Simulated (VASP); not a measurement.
# Ag3Pt4 in VASP: notebook

One slab, Ag3Pt4, is run at these levels: LDA, PBE; tasks: work function.

Everything below comes from runs of VASP 6.6.1. Logs are shortened: lines on timing, memory, paths and dates and some standing lists are left out, and cuts for length are marked.

## (1) The slab as given

The cell holds a slab with vacuum, 7 atoms: a = 2.795 Å, b = 2.795 Å, c = 29.239 Å, α = 90.00°, β = 90.00°, γ = 120.00°.

## (2) Work function, LDA

INCAR

```
ALGO     = Fast           # electronic algorithm
DIPOL    = 0.5 0.5 0.500
EDIFF    = 1E-6           # SCF threshold, eV
ENCUT    = 450            # plane-wave cutoff, eV
GGA      = CA             # functional
IDIPOL   = 3            
ISIF     = 2              # what is computed and relaxed
ISMEAR   = -1             # smearing method
LASPH    = T              # aspherical terms in the spheres
LCHARG   = T              # write CHGCAR
LDIPOL   = T            
LELF     = T              # ELF
LREAL    = F              # projectors in reciprocal space
LVACPOTAV= T            
LVHAR    = T            
LWAVE    = F              # write WAVECAR
NBANDS   = 60             # bands
NELM     = 60             # most SCF steps
PREC     = Accurate       # precision mode
SIGMA    = 0.05           # smearing width, eV
```

KPOINTS

```
k-points
0
Gamma
  8 8 1
```

POSCAR

```
Ag3Pt4
1.0
    2.7953457527      0.0000000000      0.0000000000
   -1.3976728764      2.4208404343      0.0000000000
    0.0000000000      0.0000000000     29.2394945589
Pt Ag
4 3
Direct
    0.3333333333      0.6666666667      0.2565023819
    0.0000000000      0.0000000000      0.4188341273
    0.6666666667      0.3333333333      0.5811658727
    0.3333333333      0.6666666667      0.7434976181
    0.6666666667      0.3333333333      0.3376682546
    0.3333333333      0.6666666667      0.5000000000
    0.0000000000      0.0000000000      0.6623317454
```

Potentials or basis: VASP PAW LDA potentials, release 64 (Pt, Ag).

Started as:

```bash
> cat potpaw_LDA.64/Pt/POTCAR potpaw_LDA.64/Ag/POTCAR > POTCAR
> mpirun -np 1 vasp_std > vasp.out
```

OUTCAR:

```text
EDIFF = 1E-6
   ENCUT = 450
   GGA = CA
   ISIF = 2
   ISMEAR = -1
   LASPH = T
   LREAL = F
   NELM = 60
   PREC = Accurate

 ion  position               nearest neighbor table
   1  0.333  0.667  0.257-   5 2.87   5 2.87   5 2.87
   2  0.000  0.000  0.419-   6 2.87   5 2.87   6 2.87   5 2.87   6 2.87   5 2.87
   3  0.667  0.333  0.581-   6 2.87   7 2.87   6 2.87   7 2.87   7 2.87   6 2.87
   4  0.333  0.667  0.743-   7 2.87   7 2.87   7 2.87
   5  0.667  0.333  0.338-   1 2.87   2 2.87   1 2.87   2 2.87   2 2.87   1 2.87
   6  0.333  0.667  0.500-   3 2.87   2 2.87   3 2.87   2 2.87   2 2.87   3 2.87
   7  0.000  0.000  0.662-   4 2.87   3 2.87   4 2.87   3 2.87   4 2.87   3 2.87

  LATTYP: Found a hexagonal cell.
 ALAT       =     2.7953457527
 C/A-ratio  =    10.4600636721

  Lattice vectors:

 A1 = (   2.7953457527,   0.0000000000,   0.0000000000)
 A2 = (  -1.3976728764,   2.4208404343,   0.0000000000)
 A3 = (   0.0000000000,   0.0000000000,  29.2394945589)

Analysis of symmetry for initial positions (statically):
=====================================================================
 Subroutine PRICEL returns:
 Original cell was already a primitive cell.

 Routine SETGRP: Setting up the symmetry group for a
 hexagonal supercell.

 Subroutine GETGRP returns: Found 12 space group operations
 (whereof  6 operations were pure point group operations)
 out of a pool of 24 trial point group operations.

The static configuration has the point symmetry C_3v.
 The point group associated with its full space group is D_3d.

Analysis of symmetry for dynamics (positions and initial velocities):
=====================================================================
 Subroutine PRICEL returns:
 Original cell was already a primitive cell.

 Routine SETGRP: Setting up the symmetry group for a
 hexagonal supercell.

 Subroutine GETGRP returns: Found 12 space group operations
 (whereof  6 operations were pure point group operations)
 out of a pool of 24 trial point group operations.

The dynamic configuration has the point symmetry C_3v.
 The point group associated with its full space group is D_3d.

 Subroutine INISYM returns: Found 12 space group operations
 (whereof  6 operations are pure point group operations),
 and found     1 'primitive' translations

----------------------------------------------------------------------------------------

                                     Primitive cell

  volume of cell :     197.8662

  direct lattice vectors                    reciprocal lattice vectors
     2.795345753  0.000000000  0.000000000     0.357737500  0.206539842  0.000000000
    -1.397672876  2.420840434  0.000000000     0.000000000  0.413079683  0.000000000
     0.000000000  0.000000000 29.239494559     0.000000000  0.000000000  0.034200318

  length of vectors
     2.795345753  2.795345753 29.239494559     0.413079683  0.413079683  0.034200318

  position of ions in fractional coordinates (direct lattice)
     0.333333333  0.666666667  0.256502382
     0.000000000  0.000000000  0.418834127
     0.666666667  0.333333333  0.581165873
     0.333333333  0.666666667  0.743497618
     0.666666667  0.333333333  0.337668255
     0.333333333  0.666666667  0.500000000
     0.000000000  0.000000000  0.662331745

  ion indices of the primitive-cell ions
   primitive index   ion index
                 1           1
                 2           2
                 3           3
                 4           4
                 5           5
                 6           6
                 7           7

----------------------------------------------------------------------------------------

 KPOINTS: k-points

Automatic generation of k-mesh.
 Grid dimensions read from file:
 generate k-points for:    8    8    1

 Generating k-lattice:

  Cartesian coordinates                     Fractional coordinates (reciprocal lattice)
     0.044717187  0.025817480  0.000000000     0.125000000 -0.000000000  0.000000000
     0.000000000  0.051634960  0.000000000     0.000000000  0.125000000  0.000000000
     0.000000000  0.000000000  0.034200318     0.000000000  0.000000000  1.000000000

  Length of vectors
     0.051634960  0.051634960  0.034200318

  Shift w.r.t. Gamma in fractional coordinates (k-lattice)
     0.000000000  0.000000000  0.000000000

 Subroutine IBZKPT returns following result:
 ===========================================

 Found     10 irreducible k-points:

 Following reciprocal coordinates:
            Coordinates               Weight
  0.000000  0.000000  0.000000      1.000000
  0.125000  0.000000  0.000000      6.000000
  0.250000  0.000000  0.000000      6.000000
  0.375000  0.000000  0.000000      6.000000
  0.500000  0.000000  0.000000      3.000000
  0.125000  0.125000  0.000000      6.000000
  0.250000  0.125000  0.000000     12.000000
  0.375000  0.125000  0.000000     12.000000
  0.250000  0.250000  0.000000      6.000000
  0.375000  0.250000  0.000000      6.000000
   k-points           NKPTS =     10   k-points in BZ     NKDIM =     10   number of bands    NBANDS=     60
   number of dos      NEDOS =    301   number of ions     NIONS =      7
   total plane-waves  NPLWV =  84000
   dimension x,y,z NGX =    20 NGY =   20 NGZ =  210
   dimension x,y,z NGXF=    40 NGYF=   40 NGZF=  420
   ions per type =               4   3
   NGX,Y,Z   is equivalent  to a cutoff of  11.89, 11.89, 11.94 a.u.
   NGXF,Y,Z  is equivalent  to a cutoff of  23.79, 23.79, 23.88 a.u.
 SYSTEM =  unknown system
   PREC   = accura    normal or accurate (medium, high low for compatibility)
   ISTART =      0    job   : 0-new  1-cont  2-samecut
   ICHARG =      2    charge: 1-file 2-atom 10-const
   ISPIN  =      1    spin polarized calculation?
   LNONCOLLINEAR =      F non collinear calculations
   LSORBIT =      F    spin-orbit coupling
   LASPH  =      T    aspherical Exc in radial PAW
   ENCUT  =  450.0 eV  33.07 Ry    5.75 a.u.   4.84  4.84 50.57*2*pi/ulx,y,z
   NELM   =     60;   NELMIN=  2; NELMDL= -5     # of ELM steps
   EDIFF  = 0.1E-05   stopping-criterion for ELM
   LREAL  =      F    real-space projection
   EDIFFG = 0.1E-04   stopping-criterion for IOM
   NSW    =      0    number of steps for IOM
   IBRION =     -1    ionic relax: 0-MD 1-quasi-New 2-CG
   NFREE  =      0    steps in history (QN), initial steepest desc. (CG)
   ISIF   =      2    stress and relaxation
   ISYM   =      2    0-nonsym 1-usesym 2-fastsym
   POTIM  = 0.5000    time-step for ionic-motion
   TEBEG  =    0.0;   TEEND  =   0.0 temperature during run
   PSTRESS=    0.0 pullay stress
   NELECT =      73.0000    total number of electrons
   NUPDOWN=      -1.0000    fix difference up-down
   EMIN   =  10.00;   EMAX   =-10.00  energy-range for DOS
   EFERMI =   0.00;   METHOD = LEGACY
   ISMEAR =    -1;   SIGMA  =   0.05  broadening in eV -4-tet -1-fermi 0-gaus
   EFERMI_NEDOS =   21; number of points for ismear=-14 and -15
   IALGO  =     68    algorithm
   IMIX   =      4    mixing-type and parameters
     AMIX     =   0.40;   BMIX     =  1.00
     AMIX_MAG =   1.60;   BMIX_MAG =  1.00
  volume/ion in A,a.u.               =      28.27       190.75
  Fermi-wavevector in a.u.,A,eV,Ry     =   1.174155  2.218830 18.757521  1.378639
  Thomas-Fermi vector in A             =   2.310556
   LORBIT       =      0    0 simple, 1 ext, 2 COOP (PROOUT), +10 PAW based schemes
   GGA     = CA    functional components
   LHFCALC =     F    Hartree Fock is set to
   AEXX    =    0.0000 exact exchange contribution
   IVDW    =     0    specifies the selected vdW correction
   LEPSILON=     F    determine dielectric tensor
   LRPA    =     F    only Hartree local field effects (RPA)
 non-spin polarized calculation
 RMM-DIIS sequential band-by-band and
  energy-cutoff  :      450.00
  volume of cell :      197.87
 maximum number of plane-waves:      4331
 NGX is ok and might be reduce to    20
   NGX =  9   NGY =  9   NGZ =101

 dipolmoment           0.000000      0.000000      0.000000 electrons x Angstroem

 number of electron      73.0000011 magnetization

 dipolmoment           0.000000      0.000000     -0.000003 electrons x Angstroem

 Free energy of the ion-electron system (eV)
  ---------------------------------------------------
  ext. energy  EPLUGINS =         0.00000000
  ---------------------------------------------------
  free energy    TOTEN  =       -39.93501898 eV

  energy without entropy =      -39.88124457  energy(sigma->0) =      -39.90813177

 E-fermi :   2.5408     XC(G=0):  -8.0692

 val. band max:        2.5406276251   @ k =   0.2500   0.1250   0.0000
 cond. band min:       2.5586706419   @ k =   0.2500   0.1250   0.0000
 fundamental gap:      0.0180430168
 Fermi energy:         2.5407873509

 k-point     1 :       0.0000    0.0000    0.0000
  band No.  band energies     occupation
      1      -5.9435      2.00000
      2      -5.4993      2.00000
      3      -4.8279      2.00000
      4      -4.6517      2.00000
      5      -3.8405      2.00000
      6      -3.6721      2.00000
[... 40 lines left out ...]
     47       9.8805      0.00000
     48      10.1626      0.00000

 k-point     2 :       0.1250    0.0000    0.0000
  band No.  band energies     occupation
      1      -5.4346      2.00000
      2      -4.9977      2.00000
      3      -4.3194      2.00000
      4      -4.1331      2.00000
      5      -3.4598      2.00000
      6      -3.2861      2.00000
[... 40 lines left out ...]
     47      10.2751      0.00000
     48      10.4870      0.00000

 k-point     3 :       0.2500    0.0000    0.0000
  band No.  band energies     occupation
      1      -4.2202      2.00000
      2      -3.8980      2.00000
      3      -3.3401      2.00000
      4      -3.2401      2.00000
      5      -3.0664      2.00000
      6      -2.8440      2.00000
[... 40 lines left out ...]
     47      11.3649      0.00000
     48      11.5576      0.00000

 k-point     4 :       0.3750    0.0000    0.0000
  band No.  band energies     occupation
      1      -3.6806      2.00000
      2      -3.4843      2.00000
      3      -3.3675      2.00000
      4      -3.2769      2.00000
      5      -3.2129      2.00000
      6      -3.0498      2.00000
[... 40 lines left out ...]
     47      10.9521      0.00000
     48      11.3932      0.00000

 k-point     5 :       0.5000    0.0000    0.0000
  band No.  band energies     occupation
      1      -3.7409      2.00000
      2      -3.6306      2.00000
      3      -3.4321      2.00000
      4      -3.4015      2.00000
      5      -3.3484      2.00000
      6      -3.2627      2.00000
[... 40 lines left out ...]
     47       9.5017      0.00000
     48      10.6302      0.00000

 k-point     6 :       0.1250    0.1250    0.0000
  band No.  band energies     occupation
      1      -4.5269      2.00000
      2      -4.1424      2.00000
      3      -3.4895      2.00000
      4      -3.3154      2.00000
      5      -2.8747      2.00000
      6      -2.7135      2.00000
[... 40 lines left out ...]
     47      11.0541      0.00000
     48      11.1651      0.00000

 k-point     7 :       0.2500    0.1250    0.0000
  band No.  band energies     occupation
      1      -3.4448      2.00000
      2      -3.2567      2.00000
      3      -2.9565      2.00000
      4      -2.8825      2.00000
      5      -2.8392      2.00000
      6      -2.7265      2.00000
[... 40 lines left out ...]
     47      11.6577      0.00000
     48      12.2157      0.00000

 k-point     8 :       0.3750    0.1250    0.0000
  band No.  band energies     occupation
      1      -3.4541      2.00000
      2      -3.3048      2.00000
      3      -3.1291      2.00000
      4      -3.0950      2.00000
      5      -3.0393      2.00000
      6      -3.0048      2.00000
[... 40 lines left out ...]
     47      10.4346      0.00000
     48      11.1241      0.00000

 k-point     9 :       0.2500    0.2500    0.0000
  band No.  band energies     occupation
      1      -3.0595      2.00000
      2      -2.7861      2.00000
      3      -2.7125      2.00000
      4      -2.6937      2.00000
      5      -2.5228      2.00000
      6      -2.4659      2.00000
[... 40 lines left out ...]
     47      10.5732      0.00000
     48      11.0757      0.00000

 k-point    10 :       0.3750    0.2500    0.0000
  band No.  band energies     occupation
      1      -3.0025      2.00000
      2      -2.7167      2.00000
      3      -2.6992      2.00000
      4      -2.5464      2.00000
      5      -2.5179      2.00000
      6      -2.4842      2.00000
[... 40 lines left out ...]
     47       9.8643      0.00000
     48      10.3510      0.00000
 [bands above 48 left out]

------------------------ aborting loop because EDIFF is reached ----------------------------------------

  FORCE on cell =-STRESS in cart. coord.  units (eV):
  Direction    XX          YY          ZZ          XY          YZ          ZX
  --------------------------------------------------------------------------------------
  -------------------------------------------------------------------------------------
  Total      -11.1584864    -11.1584864     -6.1883438      0.0000000      0.0000000      0.0000000
  in kB      -90.3533608    -90.3533608    -50.1087375      0.0000000      0.0000000      0.0000000
  external PRESSURE =     -76.9384864 kB  Pullay stress =       0.0000000 kB

 VOLUME and BASIS-vectors are now :
 -----------------------------------------------------------------------------
  energy-cutoff  :      450.00
  volume of cell :      197.87
      direct lattice vectors                 reciprocal lattice vectors
     2.795345753  0.000000000  0.000000000     0.357737500  0.206539842  0.000000000
    -1.397672876  2.420840434  0.000000000     0.000000000  0.413079683  0.000000000
     0.000000000  0.000000000 29.239494559     0.000000000  0.000000000  0.034200318

 POSITION                                       TOTAL-FORCE (eV/Angst)
 -----------------------------------------------------------------------------------
     -0.00000      1.61389      7.50000        -0.000000      0.000000      0.475321
      0.00000      0.00000     12.24650        -0.000000      0.000000      0.039562
      1.39767      0.80695     16.99300         0.000000     -0.000000     -0.039562
     -0.00000      1.61389     21.73949         0.000000     -0.000000     -0.475321
      1.39767      0.80695      9.87325        -0.000000     -0.000000     -0.081476
     -0.00000      1.61389     14.61975        -0.000000      0.000000      0.000000
      0.00000      0.00000     19.36625         0.000000     -0.000000      0.081476
 -----------------------------------------------------------------------------------
    total drift:                                0.000000      0.000000     -0.000357

  FREE ENERGIE OF THE ION-ELECTRON SYSTEM (eV)
  ---------------------------------------------------
  free  energy   TOTEN  =       -39.9350189799 eV

  energy  without entropy=      -39.8812445665  energy(sigma->0) =      -39.90813177

 vacuum level on the upper side and lower side of the slab         8.675         8.675
```

Wall time 91 s (1 thread of Intel Xeon 6975P-C (Granite Rapids), shared host); peak memory 0.25 GiB.

Results:

- Free energy: -39.9350 eV
- Largest force: 0.475 eV/Å
- Band gap on the k mesh: none (metal or under the smearing width)
- Work function of the upper face: 6.13 eV
- Work function of the lower face: 6.13 eV

Forces on the atoms (eV/Å):
```
Pt   0.000  0.000  0.475
Pt   0.000  0.000  0.040
Pt   0.000  0.000 -0.040
Pt   0.000  0.000 -0.475
Ag   0.000  0.000 -0.081
Ag   0.000  0.000  0.000
Ag   0.000  0.000  0.081
```

The run has no spin-orbit coupling, so splittings on Pt are missing.

## (3) Work function, PBE

INCAR

```
PREC = Accurate
ENCUT = 520
EDIFF = 1E-6
ISMEAR = -1
SIGMA = 0.05
LREAL = False
LASPH = True
NELM = 80
ALGO = Fast
ISIF = 2
LWAVE = False
LCHARG = False
LDIPOL = True
IDIPOL = 3
DIPOL = 0.5 0.5 0.500
GGA = PE
EFIELD = -0.1
LVHAR = True
LVACPOTAV = True
```

KPOINTS

```
Automatic mesh
0
Gamma
  11 11 1
```

POSCAR is that of step 2.

Potentials or basis: VASP PAW PBE potentials, release 64 (Pt, Ag).

Started as:

```bash
> cat potpaw_PBE.64/Pt/POTCAR potpaw_PBE.64/Ag/POTCAR > POTCAR
> mpirun -np 1 vasp_std > vasp.out
```

OUTCAR:

```text
PREC = Accurate
   ENCUT = 520
   EDIFF = 1E-6
   ISMEAR = -1
   LREAL = False
   LASPH = True
   NELM = 80
   ISIF = 2
   GGA = PE

 ion  position               nearest neighbor table
   1  0.333  0.667  0.257-   5 2.87   5 2.87   5 2.87
   2  0.000  0.000  0.419-   6 2.87   5 2.87   6 2.87   5 2.87   6 2.87   5 2.87
   3  0.667  0.333  0.581-   6 2.87   7 2.87   6 2.87   7 2.87   7 2.87   6 2.87
   4  0.333  0.667  0.743-   7 2.87   7 2.87   7 2.87
   5  0.667  0.333  0.338-   1 2.87   2 2.87   1 2.87   2 2.87   2 2.87   1 2.87
   6  0.333  0.667  0.500-   3 2.87   2 2.87   3 2.87   2 2.87   2 2.87   3 2.87
   7  0.000  0.000  0.662-   4 2.87   3 2.87   4 2.87   3 2.87   4 2.87   3 2.87
[... 943 lines left out ...]
  Total       -1.6511332     -1.6511332      1.6348655      0.0000000     -0.0000000      0.0000000
  in kB      -13.3696837    -13.3696837     13.2379597      0.0000000     -0.0000000      0.0000000
  external PRESSURE =      -4.5004692 kB  Pullay stress =       0.0000000 kB

 VOLUME and BASIS-vectors are now :
 -----------------------------------------------------------------------------
  energy-cutoff  :      520.00
  volume of cell :      197.87
      direct lattice vectors                 reciprocal lattice vectors
     2.795345753  0.000000000  0.000000000     0.357737500  0.206539842  0.000000000
    -1.397672876  2.420840434  0.000000000     0.000000000  0.413079683  0.000000000
     0.000000000  0.000000000 29.239494559     0.000000000  0.000000000  0.034200318

 POSITION                                       TOTAL-FORCE (eV/Angst)
 -----------------------------------------------------------------------------------
     -0.00000      1.61389      7.50000         0.000000     -0.000000     -0.082365
      0.00000      0.00000     12.24650         0.000000     -0.000000      0.035571
      1.39767      0.80695     16.99300        -0.000000      0.000000     -0.036757
     -0.00000      1.61389     21.73949        -0.000000      0.000000      0.080070
      1.39767      0.80695      9.87325         0.000000     -0.000000     -0.075581
     -0.00000      1.61389     14.61975         0.000000     -0.000000      0.000386
      0.00000      0.00000     19.36625         0.000000     -0.000000      0.078676
 -----------------------------------------------------------------------------------
    total drift:                                0.000000     -0.000000     -0.000108

  FREE ENERGIE OF THE ION-ELECTRON SYSTEM (eV)
  ---------------------------------------------------
  free  energy   TOTEN  =       -31.8305656220 eV

  energy  without entropy=      -31.7776791632  energy(sigma->0) =      -31.80412239
```

Wall time 8 min (1 thread of Intel Xeon 6975P-C (Granite Rapids), shared host); peak memory 0.43 GiB.

What came out:

| Property | Result |
| --- | --- |
| Free energy | -31.8306 eV |
| Largest force | 0.082 eV/Å |
| Band gap on the k mesh | none (metal or under the smearing width) |

Forces in eV/Å, atoms in the order of the input:
```
Pt   0.000  0.000 -0.082
Pt   0.000  0.000  0.036
Pt   0.000  0.000 -0.037
Pt   0.000  0.000  0.080
Ag   0.000  0.000 -0.076
Ag   0.000  0.000  0.000
Ag   0.000  0.000  0.079
```

Spin-orbit coupling is left out, which matters for the levels of Pt.

[end of part 1 of 2]
